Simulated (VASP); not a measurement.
# Rb3Cd (Fm-3m) in VASP: further runs, part 2 of 2

VASP 6.6.1.

**4. Single point, PBEsol**

INCAR reads:

```
SYSTEM = Rb3Cd
PREC = Accurate
ENCUT = 500
EDIFF = 1E-6
ISMEAR = -1
SIGMA = 0.05
LREAL = .FALSE.
LASPH = .TRUE.
NELM = 120
ALGO = Normal
ISIF = 2
LWAVE = .FALSE.
LCHARG = .FALSE.
GGA = PS
NBANDS = 28
GGA_COMPAT = .FALSE.
```

KPOINTS reads:

```
regular mesh
0
G
  4 4 4
  0 0 0
```

POSCAR reads:

```
Rb3Cd
1.0
    0.0000000000      5.0010060000      5.0010060000
    5.0010060000      0.0000000000      5.0010060000
    5.0010060000      5.0010060000      0.0000000000
Rb Cd
3 1
Direct
    0.2500000000      0.2500000000      0.2500000000
    0.7500000000      0.7500000000      0.7500000000
    0.5000000000      0.5000000000      0.5000000000
    0.0000000000      0.0000000000      0.0000000000
```

Potentials or basis: VASP PAW PBE potentials, release 64 (Rb_sv, Cd).

The run is started by

```
cat potpaw_PBE.64/Rb_sv/POTCAR potpaw_PBE.64/Cd/POTCAR > POTCAR
mpirun -np 1 vasp_std > vasp.out
```

OUTCAR:

```text
SYSTEM = Rb3Cd
   PREC = Accurate
   ENCUT = 500
   EDIFF = 1E-6
   ISMEAR = -1
   LREAL = .FALSE.
   LASPH = .TRUE.
   NELM = 120
   ISIF = 2
   GGA = PS

 ion  position               nearest neighbor table
   1  0.250  0.250  0.250-   4 4.33   4 4.33   4 4.33   3 4.33   4 4.33   3 4.33   3 4.33   3 4.33
                             2 5.00   2 5.00   2 5.00   2 5.00   2 5.00   2 5.00
   2  0.750  0.750  0.750-   3 4.33   3 4.33   3 4.33   3 4.33   4 4.33   4 4.33   4 4.33   4 4.33
                             1 5.00   1 5.00   1 5.00   1 5.00   1 5.00   1 5.00
   3  0.500  0.500  0.500-   1 4.33   1 4.33   1 4.33   1 4.33   2 4.33   2 4.33   2 4.33   2 4.33

   4  0.000  0.000  0.000-   2 4.33   2 4.33   2 4.33   1 4.33   2 4.33   1 4.33   1 4.33   1 4.33

  LATTYP: Found a face centered cubic cell.
 ALAT       =    10.0020120000

  Lattice vectors:

 A1 = (   0.0000000000,   5.0010060000,   5.0010060000)
 A2 = (   5.0010060000,   0.0000000000,   5.0010060000)
 A3 = (   5.0010060000,   5.0010060000,   0.0000000000)

Analysis of symmetry for initial positions (statically):
=====================================================================
 Subroutine PRICEL returns:
 Original cell was already a primitive cell.

 Routine SETGRP: Setting up the symmetry group for a
 face centered cubic supercell.

 Subroutine GETGRP returns: Found 48 space group operations
 (whereof 48 operations were pure point group operations)
 out of a pool of 48 trial point group operations.

The static configuration has the point symmetry O_h .

Analysis of symmetry for dynamics (positions and initial velocities):
=====================================================================
 Subroutine PRICEL returns:
 Original cell was already a primitive cell.

 Routine SETGRP: Setting up the symmetry group for a
 face centered cubic supercell.

[... 107 lines left out ...]
   EFERMI_NEDOS =   21; number of points for ismear=-14 and -15
   IALGO  =     38    algorithm
   IMIX   =      4    mixing-type and parameters
     AMIX     =   0.40;   BMIX     =  1.00
     AMIX_MAG =   1.60;   BMIX_MAG =  1.00
  volume/ion in A,a.u.               =      62.54       422.03
  Fermi-wavevector in a.u.,A,eV,Ry     =   0.881108  1.665052 10.562893  0.776351
  Thomas-Fermi vector in A             =   2.001559
   LORBIT       =      0    0 simple, 1 ext, 2 COOP (PROOUT), +10 PAW based schemes
   GGA     = PS    functional components
   LHFCALC =     F    Hartree Fock is set to
   AEXX    =    0.0000 exact exchange contribution
   IVDW    =     0    specifies the selected vdW correction
   LEPSILON=     F    determine dielectric tensor
   LRPA    =     F    only Hartree local field effects (RPA)
 non-spin polarized calculation
  energy-cutoff  :      500.00
  volume of cell :      250.15
 maximum number of plane-waves:      6375
 NGX is ok and might be reduce to    54
   NGX = 25   NGY = 25   NGZ = 25

 number of electron      39.0000003 magnetization

 Free energy of the ion-electron system (eV)
  ---------------------------------------------------
  ext. energy  EPLUGINS =         0.00000000
  ---------------------------------------------------
  free energy    TOTEN  =        -3.86981063 eV

  energy without entropy =       -3.82885090  energy(sigma->0) =       -3.84933076

 E-fermi :   0.3527     XC(G=0):  -6.5268

 val. band max:        0.3442970502   @ k =  -0.2500   0.2500   0.0000
 cond. band min:       0.6064535658   @ k =   0.0000   0.0000   0.0000
 fundamental gap:      0.2621565155
 Fermi energy:         0.3527095516

 k-point     1 :       0.0000    0.0000    0.0000
  band No.  band energies     occupation
      1     -28.5280      2.00000
      2     -28.1945      2.00000
      3     -28.1906      2.00000
      4     -12.6483      2.00000
      5     -12.6483      2.00000
      6     -12.6483      2.00000
[... 237 lines left out ...]
     27       3.6422      0.00000
     28       3.6650      0.00000

------------------------ aborting loop because EDIFF is reached ----------------------------------------

  FORCE on cell =-STRESS in cart. coord.  units (eV):
  Direction    XX          YY          ZZ          XY          YZ          ZX
  --------------------------------------------------------------------------------------
  -------------------------------------------------------------------------------------
  Total       -0.5793151     -0.5793151     -0.5793151      0.0000000     -0.0000000     -0.0000000
  in kB       -3.7104222     -3.7104222     -3.7104222      0.0000000     -0.0000000     -0.0000000
  external PRESSURE =      -3.7104222 kB  Pullay stress =       0.0000000 kB

 VOLUME and BASIS-vectors are now :
 -----------------------------------------------------------------------------
  energy-cutoff  :      500.00
  volume of cell :      250.15
      direct lattice vectors                 reciprocal lattice vectors
     0.000000000  5.001006000  5.001006000    -0.099979884  0.099979884  0.099979884
     5.001006000  0.000000000  5.001006000     0.099979884 -0.099979884  0.099979884
     5.001006000  5.001006000  0.000000000     0.099979884  0.099979884 -0.099979884

 POSITION                                       TOTAL-FORCE (eV/Angst)
 -----------------------------------------------------------------------------------
      2.50050      2.50050      2.50050        -0.000000     -0.000000     -0.000000
      7.50151      7.50151      7.50151         0.000000      0.000000      0.000000
      5.00101      5.00101      5.00101        -0.000000     -0.000000     -0.000000
      0.00000      0.00000      0.00000        -0.000000     -0.000000     -0.000000
 -----------------------------------------------------------------------------------
    total drift:                                0.000000      0.000000     -0.000000

  FREE ENERGIE OF THE ION-ELECTRON SYSTEM (eV)
  ---------------------------------------------------
  free  energy   TOTEN  =        -3.8698106253 eV

  energy  without entropy=       -3.8288509006  energy(sigma->0) =       -3.84933076
```

OSZICAR:

```text
N       E                     dE             d eps       ncg     rms          rms(c)
DAV:   1     0.257922876907E+03    0.25792E+03   -0.15735E+04   448   0.108E+03
DAV:   2     0.195904810093E+02   -0.23833E+03   -0.23312E+03   508   0.255E+02
DAV:   3    -0.310761233653E+01   -0.22698E+02   -0.22626E+02   636   0.758E+01
DAV:   4    -0.388978491120E+01   -0.78217E+00   -0.77979E+00   576   0.118E+01
DAV:   5    -0.391561416801E+01   -0.25829E-01   -0.25827E-01   656   0.180E+00    0.244E+00
DAV:   6    -0.387982635164E+01    0.35788E-01   -0.83174E-02   524   0.159E+00    0.146E+00
DAV:   7    -0.386981869992E+01    0.10008E-01   -0.31372E-02   524   0.820E-01    0.599E-01
DAV:   8    -0.386961981873E+01    0.19888E-03   -0.84928E-03   544   0.363E-01    0.103E-01
DAV:   9    -0.386979015520E+01   -0.17034E-03   -0.72348E-04   548   0.118E-01    0.316E-02
DAV:  10    -0.386981288485E+01   -0.22730E-04   -0.53679E-05   548   0.360E-02    0.110E-02
DAV:  11    -0.386981075016E+01    0.21347E-05   -0.65155E-06   548   0.118E-02    0.294E-03
DAV:  12    -0.386981062530E+01    0.12486E-06   -0.63237E-07   336   0.387E-03
   1 F= -.38698106E+01 E0= -.38493308E+01  d E =-.409597E-01
```

stdout:

```text
POSCAR found type information on POSCAR RbCd
 POSCAR found :  2 types and       4 ions
 scaLAPACK will be used
 -----------------------------------------------------------------------------
|                                                                             |
|                                                                             |
|     You enforced a specific xc type in the INCAR file but a different       |
|     I HOPE YOU KNOW WHAT YOU ARE DOING!                                     |
|                                                                             |
 -----------------------------------------------------------------------------

 LDA part: xc-table for (Slater+PW92), standard interpolation
 POSCAR, INCAR and KPOINTS ok, starting setup
 FFT: planning ... GRIDC
 FFT: planning ... GRID_SOFT
 FFT: planning ... GRID
 WAVECAR not read
 entering main loop
```

It took 37 s on 1 thread of Intel Xeon 6975P-C (Granite Rapids), shared host; peak memory 0.39 GiB.

Results:

```
Free energy            : -3.8698 eV
Pressure               : -0.4 GPa
Band gap on the k mesh : zero (an odd number of electrons rules out a gap without spin polarisation)
```

Caveat: the PAW data sets were made with another functional, which shifts forces and pressure a little.

**5. The runs side by side**

| level | potentials or basis | gap on the mesh (eV) | pressure (GPa) |
| --- | --- | --- | --- |
| BLYP | VASP PAW PBE potentials, release 64 (Rb_sv, Cd) | none | 0.3 |
| LDA | VASP PAW LDA potentials, release 64 (Rb_sv, Cd) | none | -0.8 |
| PBEsol | VASP PAW PBE potentials, release 64 (Rb_sv, Cd) | none | -0.4 |

Alike in all rows: task single point; no spin polarisation; cell as given; k mesh 4 × 4 × 4; cutoff (eV) 500; smearing fermi-dirac 0.05 eV.

Caveats: the PAW data sets were made with another functional, which shifts forces and pressure a little (at least some runs).

Absolute energies hang on the potentials; compare differences alone.
